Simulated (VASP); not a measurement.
# Te2Au (P-3m1) in VASP: further runs

Runs on Te2Au. Level: PBEsol. Tasks: relaxation of cell and atoms, relaxation of shape and atoms at fixed volume, single point.

Program: VASP 6.6.1. These are calculated values, not measurements. Logs are shortened: lines on timing, memory, paths and dates and some standing lists are left out, and cuts for length are marked.

### Step 1. The cell of the first run

It takes space group P-3m1 (No. 164, trigonal). Conventional cell: a = 4.078 Å, b = 4.078 Å, c = 5.000 Å, α = 90.00°, β = 90.00°, γ = 120.00°. Within 3.8 Å of Te (site symmetry 3m) lie 3 Au at 2.77 Å and 6 Te at 3.13 to 3.76 Å. Within 3.7 Å of Au (site symmetry -3m) lie 6 Te at 2.77 Å.

### Step 2. Relaxation of cell and atoms, PBEsol

Input file INCAR:

```
PREC = Accurate
ENCUT = 600
EDIFF = 1E-7
ISMEAR = 0
SIGMA = 0.1
LREAL = F
LASPH = T
NELM = 100
ALGO = Normal
ISIF = 3
LWAVE = F
LCHARG = F
GGA = PS
IBRION = 2
NSW = 100
EDIFFG = -0.005
```

Input file KPOINTS:

```
Automatic mesh
0
Gamma
  12 12 8
```

Input file POSCAR:

```
Te2Au
1.0
    4.0780000000      0.0000000000      0.0000000000
   -2.0390000000      3.5316515966      0.0000000000
    0.0000000000      0.0000000000      5.0000000000
Te Au
2 1
Direct
    0.6666666667      0.3333333333      0.2932000000
    0.3333333333      0.6666666667      0.7068000000
    0.0000000000      0.0000000000      0.0000000000
```

Potentials or basis: VASP PAW PBE potentials, release 64 (Te, Au).

The run is started by

```console
$ cat potpaw_PBE.64/Te/POTCAR potpaw_PBE.64/Au/POTCAR > POTCAR
$ mpirun -np 1 vasp_std > vasp.out
```

OUTCAR:

```text
PREC = Accurate
   ENCUT = 600
   EDIFF = 1E-7
   ISMEAR = 0
   LREAL = F
   LASPH = T
   NELM = 100
   ISIF = 3
   GGA = PS
   IBRION = 2
   NSW = 100
   EDIFFG = -0.005

 ion  position               nearest neighbor table
   1  0.667  0.333  0.293-   3 2.77   3 2.77   3 2.77   2 3.13   2 3.13   2 3.13
   2  0.333  0.667  0.707-   3 2.77   3 2.77   3 2.77   1 3.13   1 3.13   1 3.13
   3  0.000  0.000  0.000-   1 2.77   2 2.77   2 2.77   1 2.77   1 2.77   2 2.77

  LATTYP: Found a hexagonal cell.
 ALAT       =     4.0780000000
 C/A-ratio  =     1.2260912212

  Lattice vectors:

 A1 = (   4.0780000000,   0.0000000000,   0.0000000000)
 A2 = (  -2.0390000000,   3.5316515966,   0.0000000000)
 A3 = (   0.0000000000,   0.0000000000,   5.0000000000)

Analysis of symmetry for initial positions (statically):
=====================================================================
 Subroutine PRICEL returns:
 Original cell was already a primitive cell.

 Routine SETGRP: Setting up the symmetry group for a
 hexagonal supercell.

 Subroutine GETGRP returns: Found 12 space group operations
 (whereof 12 operations were pure point group operations)
 out of a pool of 24 trial point group operations.

The static configuration has the point symmetry D_3d.

Analysis of symmetry for dynamics (positions and initial velocities):
=====================================================================
 Subroutine PRICEL returns:
 Original cell was already a primitive cell.

 Routine SETGRP: Setting up the symmetry group for a
 hexagonal supercell.

 Subroutine GETGRP returns: Found 12 space group operations
 (whereof 12 operations were pure point group operations)
 out of a pool of 24 trial point group operations.

The dynamic configuration has the point symmetry D_3d.

 Subroutine INISYM returns: Found 12 space group operations
 (whereof 12 operations are pure point group operations),
 and found     1 'primitive' translations

----------------------------------------------------------------------------------------

                                     Primitive cell

  volume of cell :      72.0104

  direct lattice vectors                    reciprocal lattice vectors
     4.078000000  0.000000000  0.000000000     0.245218244  0.141576819  0.000000000
    -2.039000000  3.531651597  0.000000000     0.000000000  0.283153639  0.000000000
     0.000000000  0.000000000  5.000000000     0.000000000  0.000000000  0.200000000

  length of vectors
     4.078000000  4.078000000  5.000000000     0.283153639  0.283153639  0.200000000

  position of ions in fractional coordinates (direct lattice)
     0.666666667  0.333333333  0.293200000
     0.333333333  0.666666667  0.706800000
     0.000000000  0.000000000  0.000000000

  ion indices of the primitive-cell ions
   primitive index   ion index
                 1           1
                 2           2
                 3           3

----------------------------------------------------------------------------------------

 KPOINTS: Automatic mesh

Automatic generation of k-mesh.
 Grid dimensions read from file:
 generate k-points for:   12   12    8

 Generating k-lattice:

  Cartesian coordinates                     Fractional coordinates (reciprocal lattice)
     0.020434854  0.011798068  0.000000000     0.083333333  0.000000000  0.000000000
     0.000000000  0.023596137  0.000000000     0.000000000  0.083333333  0.000000000
     0.000000000  0.000000000  0.025000000     0.000000000  0.000000000  0.125000000

  Length of vectors
     0.023596137  0.023596137  0.025000000

  Shift w.r.t. Gamma in fractional coordinates (k-lattice)
     0.000000000  0.000000000  0.000000000

 Subroutine IBZKPT returns following result:
 ===========================================

 Found    131 irreducible k-points:

 Following reciprocal coordinates:
            Coordinates               Weight
  0.000000  0.000000  0.000000      1.000000
  0.083333 -0.000000  0.000000      6.000000
  0.166667  0.000000  0.000000      6.000000
  0.250000  0.000000  0.000000      6.000000
  0.333333 -0.000000  0.000000      6.000000
  0.416667 -0.000000  0.000000      6.000000
[... 16 lines left out ...]
  0.166667  0.000000  0.125000      6.000000
  0.000000  0.166667  0.125000      6.000000
 [... further k-points ...]
   k-points           NKPTS =    131   k-points in BZ     NKDIM =    131   number of bands    NBANDS=     15
   number of dos      NEDOS =    301   number of ions     NIONS =      3
   total plane-waves  NPLWV =  51840
   dimension x,y,z NGX =    36 NGY =   36 NGZ =   40
   dimension x,y,z NGXF=    72 NGYF=   72 NGZF=   80
   ions per type =               2   1
   NGX,Y,Z   is equivalent  to a cutoff of  14.68, 14.68, 13.30 a.u.
   NGXF,Y,Z  is equivalent  to a cutoff of  29.35, 29.35, 26.60 a.u.
 SYSTEM =  unknown system
   PREC   = accura    normal or accurate (medium, high low for compatibility)
   ISTART =      0    job   : 0-new  1-cont  2-samecut
   ICHARG =      2    charge: 1-file 2-atom 10-const
   ISPIN  =      1    spin polarized calculation?
   LNONCOLLINEAR =      F non collinear calculations
   LSORBIT =      F    spin-orbit coupling
   LASPH  =      T    aspherical Exc in radial PAW
   ENCUT  =  600.0 eV  44.10 Ry    6.64 a.u.   8.14  8.14  9.99*2*pi/ulx,y,z
   NELM   =    100;   NELMIN=  2; NELMDL= -5     # of ELM steps
   EDIFF  = 0.1E-06   stopping-criterion for ELM
   LREAL  =      F    real-space projection
   EDIFFG = -.5E-02   stopping-criterion for IOM
   NSW    =    100    number of steps for IOM
   IBRION =      2    ionic relax: 0-MD 1-quasi-New 2-CG
   NFREE  =      1    steps in history (QN), initial steepest desc. (CG)
   ISIF   =      3    stress and relaxation
   ISYM   =      2    0-nonsym 1-usesym 2-fastsym
   POTIM  = 0.5000    time-step for ionic-motion
   TEBEG  =    0.0;   TEEND  =   0.0 temperature during run
   PSTRESS=    0.0 pullay stress
   NELECT =      23.0000    total number of electrons
   NUPDOWN=      -1.0000    fix difference up-down
   EMIN   =  10.00;   EMAX   =-10.00  energy-range for DOS
   EFERMI =   0.00;   METHOD = LEGACY
   ISMEAR =     0;   SIGMA  =   0.10  broadening in eV -4-tet -1-fermi 0-gaus
   EFERMI_NEDOS =   21; number of points for ismear=-14 and -15
   IALGO  =     38    algorithm
   IMIX   =      4    mixing-type and parameters
     AMIX     =   0.40;   BMIX     =  1.00
     AMIX_MAG =   1.60;   BMIX_MAG =  1.00
  volume/ion in A,a.u.               =      24.00       161.98
  Fermi-wavevector in a.u.,A,eV,Ry     =   1.119058  2.114712 17.038437  1.252290
  Thomas-Fermi vector in A             =   2.255694
   LORBIT       =      0    0 simple, 1 ext, 2 COOP (PROOUT), +10 PAW based schemes
   GGA     = PS    functional components
   LHFCALC =     F    Hartree Fock is set to
   AEXX    =    0.0000 exact exchange contribution
   IVDW    =     0    specifies the selected vdW correction
   LEPSILON=     F    determine dielectric tensor
   LRPA    =     F    only Hartree local field effects (RPA)
 conjugate gradient relaxation of ions
 non-spin polarized calculation
 Gauss-broadening in eV      SIGMA  =   0.10
  energy-cutoff  :      600.00
  volume of cell :       72.01
 maximum number of plane-waves:      2444
 NGX is ok and might be reduce to    36
   NGX = 17   NGY = 17   NGZ = 19

--------------------------------------- Ionic step        1  -------------------------------------------

 number of electron      23.0000000 magnetization

 Free energy of the ion-electron system (eV)
  ---------------------------------------------------
  ext. energy  EPLUGINS =         0.00000000
  ---------------------------------------------------
  free energy    TOTEN  =       -11.23006041 eV

  energy without entropy =      -11.22411122  energy(sigma->0) =      -11.22708582

------------------------ aborting loop because EDIFF is reached ----------------------------------------

  FORCE on cell =-STRESS in cart. coord.  units (eV):
  Direction    XX          YY          ZZ          XY          YZ          ZX
  --------------------------------------------------------------------------------------
  -------------------------------------------------------------------------------------
  Total        2.2754085      2.2754085      2.1008517     -0.0000000     -0.0000000      0.0000000
  in kB       50.6261477     50.6261477     46.7423889     -0.0000000     -0.0000000      0.0000000
  external PRESSURE =      49.3315614 kB  Pullay stress =       0.0000000 kB
[... 92 lines left out ...]
  FREE ENERGIE OF THE ION-ELECTRON SYSTEM (eV)
  ---------------------------------------------------
  free  energy   TOTEN  =       -11.2845196157 eV

  energy  without entropy=      -11.2777732174  energy(sigma->0) =      -11.28114642

[... ionic steps 4 to 11 ...]

--------------------------------------- Ionic step       12  -------------------------------------------

 number of electron      23.0000002 magnetization

------------------------ aborting loop because EDIFF is reached ----------------------------------------

  FORCE on cell =-STRESS in cart. coord.  units (eV):
  Direction    XX          YY          ZZ          XY          YZ          ZX
  --------------------------------------------------------------------------------------
  -------------------------------------------------------------------------------------
  Total       -0.0017817     -0.0017817     -0.0280914     -0.0000000      0.0000000      0.0000000
  in kB       -0.0375773     -0.0375773     -0.5924526     -0.0000000      0.0000000      0.0000000
  external PRESSURE =      -0.2225357 kB  Pullay stress =       0.0000000 kB
[... 59 lines left out ...]
  energy  without entropy=      -11.2811672269  energy(sigma->0) =      -11.28468057

--------------------------------------- Ionic step       14  -------------------------------------------

 number of electron      23.0000002 magnetization

 Free energy of the ion-electron system (eV)
  ---------------------------------------------------
  ext. energy  EPLUGINS =         0.00000000
  ---------------------------------------------------
  free energy    TOTEN  =       -11.28819763 eV

  energy without entropy =      -11.28118868  energy(sigma->0) =      -11.28469315

 E-fermi :   7.9235     XC(G=0): -10.5754

 val. band max:        7.9061244275   @ k =   0.2500   0.2500   0.0000
 cond. band min:       7.9303194310   @ k =  -0.0833   0.5000   0.2500
 fundamental gap:      0.0241950036
 Fermi energy:         7.9234727543

 k-point     1 :       0.0000    0.0000    0.0000
  band No.  band energies     occupation
      1      -5.7605      2.00000
      2      -2.1816      2.00000
      3       1.3742      2.00000
      4       2.0637      2.00000
      5       2.0637      2.00000
      6       3.2709      2.00000
      7       3.2709      2.00000
      8       4.2080      2.00000
      9       7.5003      2.00000
     10       7.5003      2.00000
     11       7.5829      2.00000
     12       7.5829      2.00000
     13       8.9787      0.00000
     14      10.8912      0.00000
     15      11.0694      0.00000
[... 397 lines left out ...]
 k-point    24 :       0.0000    0.1667    0.1250
  band No.  band energies     occupation
      1      -5.4177      2.00000
      2      -2.6023      2.00000
      3       1.7718      2.00000
      4       2.2342      2.00000
      5       2.4531      2.00000
      6       3.1897      2.00000
      7       3.2010      2.00000
      8       4.1573      2.00000
      9       5.6502      2.00000
     10       5.9430      2.00000
     11       6.3539      2.00000
     12       9.3245      0.00000
     13       9.8866      0.00000
     14      11.7062      0.00000
     15      12.1711      0.00000

 [... further k-points ...]

------------------------ aborting loop because EDIFF is reached ----------------------------------------

  FORCE on cell =-STRESS in cart. coord.  units (eV):
  Direction    XX          YY          ZZ          XY          YZ          ZX
  --------------------------------------------------------------------------------------
  -------------------------------------------------------------------------------------
  Total       -0.0057566     -0.0057566     -0.0047925      0.0000000      0.0000000     -0.0000000
  in kB       -0.1214203     -0.1214203     -0.1010844      0.0000000      0.0000000     -0.0000000
  external PRESSURE =      -0.1146417 kB  Pullay stress =       0.0000000 kB
[... 18 lines left out ...]
  FREE ENERGIE OF THE ION-ELECTRON SYSTEM (eV)
  ---------------------------------------------------
  free  energy   TOTEN  =       -11.2881976289 eV

  energy  without entropy=      -11.2811886787  energy(sigma->0) =      -11.28469315

 reached required accuracy - stopping structural energy minimisation
```

Wall time 12 min (1 thread of Intel Xeon Platinum 8488C (Sapphire Rapids), shared host); peak memory 0.36 GiB.

What came out:

* Free energy: -11.2882 eV
* Relaxed volume: 25.32 Å³/atom
* Relaxed cell: a = 4.154 Å, b = 4.154 Å, c = 5.082 Å, α = 90.00°, β = 90.00°, γ = 120.00°
* Space group after relaxing (to 0.1 Å): P-3m1 (No. 164)
* Energy gained by relaxing: 19.4 meV/atom
* Ionic steps: 14
* Pressure after relaxing: 0.0 GPa
* Band gap on the k mesh: zero (an odd number of electrons rules out a gap without spin polarisation)

The path:
| step | energy change (eV) | largest force (eV/Å) | pressure (GPa) | volume (Å³) |
| --- | --- | --- | --- | --- |
| 1 | 0.0000 | 0.0401 | 4.93 | 72.01 |
| 2 | 0.0031 | 0.3103 | -4.11 | 79.99 |
| 3 | -0.0545 | 0.1891 | -0.05 | 75.77 |
| 4 | -0.0545 | 0.1866 | 0.03 | 75.69 |
| 5 | -0.0569 | 0.1080 | 0.04 | 75.77 |
| 6 | -0.0581 | 0.0009 | 0.07 | 75.89 |
| 7 | -0.0581 | 0.0026 | 0.08 | 75.89 |
| 8 | -0.0581 | 0.0034 | -0.11 | 76.05 |
| 9 | -0.0581 | 0.0001 | -0.01 | 75.96 |
| 10 | -0.0581 | 0.0002 | -0.01 | 75.97 |
| 11 | -0.0581 | 0.0009 | -0.03 | 75.98 |
| 12 | -0.0581 | 0.0004 | -0.02 | 75.97 |
| 13 | -0.0581 | 0.0001 | -0.01 | 75.96 |
| 14 | -0.0581 | 0.0002 | -0.01 | 75.96 |

Final structure:
```xyz
3
Lattice="4.1543 0.0000 0.0000 -2.0772 3.5978 0.0000 0.0000 0.0000 5.0823" Properties=species:S:1:pos:R:3 pbc="T T T"
Te    2.0772    1.1993    1.4693
Te    0.0000    2.3985    3.6129
Au   -2.0772    3.5978    5.0823
```

Levels at points of the mesh, in eV from the Fermi level:
```tsv
k point	band 7	band 8	band 9	band 10	band 11	band 12	band 13	band 14	band 15
(0.00, 0.00, 0.00)	-4.65	-3.72	-0.42	-0.42	-0.34	-0.34	1.06	2.97	3.15
(0.50, 0.00, 0.00)	-4.37	-3.70	-3.63	-3.52	-2.65	-0.97	2.03	3.60	4.60
(0.00, 0.00, 0.50)	-4.68	-2.11	-2.09	-1.59	-1.59	1.41	1.41	4.02	4.66
(0.50, 0.00, 0.50)	-4.46	-4.41	-4.19	-1.72	-0.94	-0.69	0.40	4.06	4.67
```

Caveat: the PAW data sets were made with another functional, which shifts forces and pressure a little; spin-orbit coupling is left out, which moves the levels of the heavy elements; an odd number of electrons without spin polarisation forces a metal; a magnetic or distorted state may lie lower.

[end of part 1 of 2]

The gap in the log of VASP goes by the Fermi energy; the results here count the filled bands.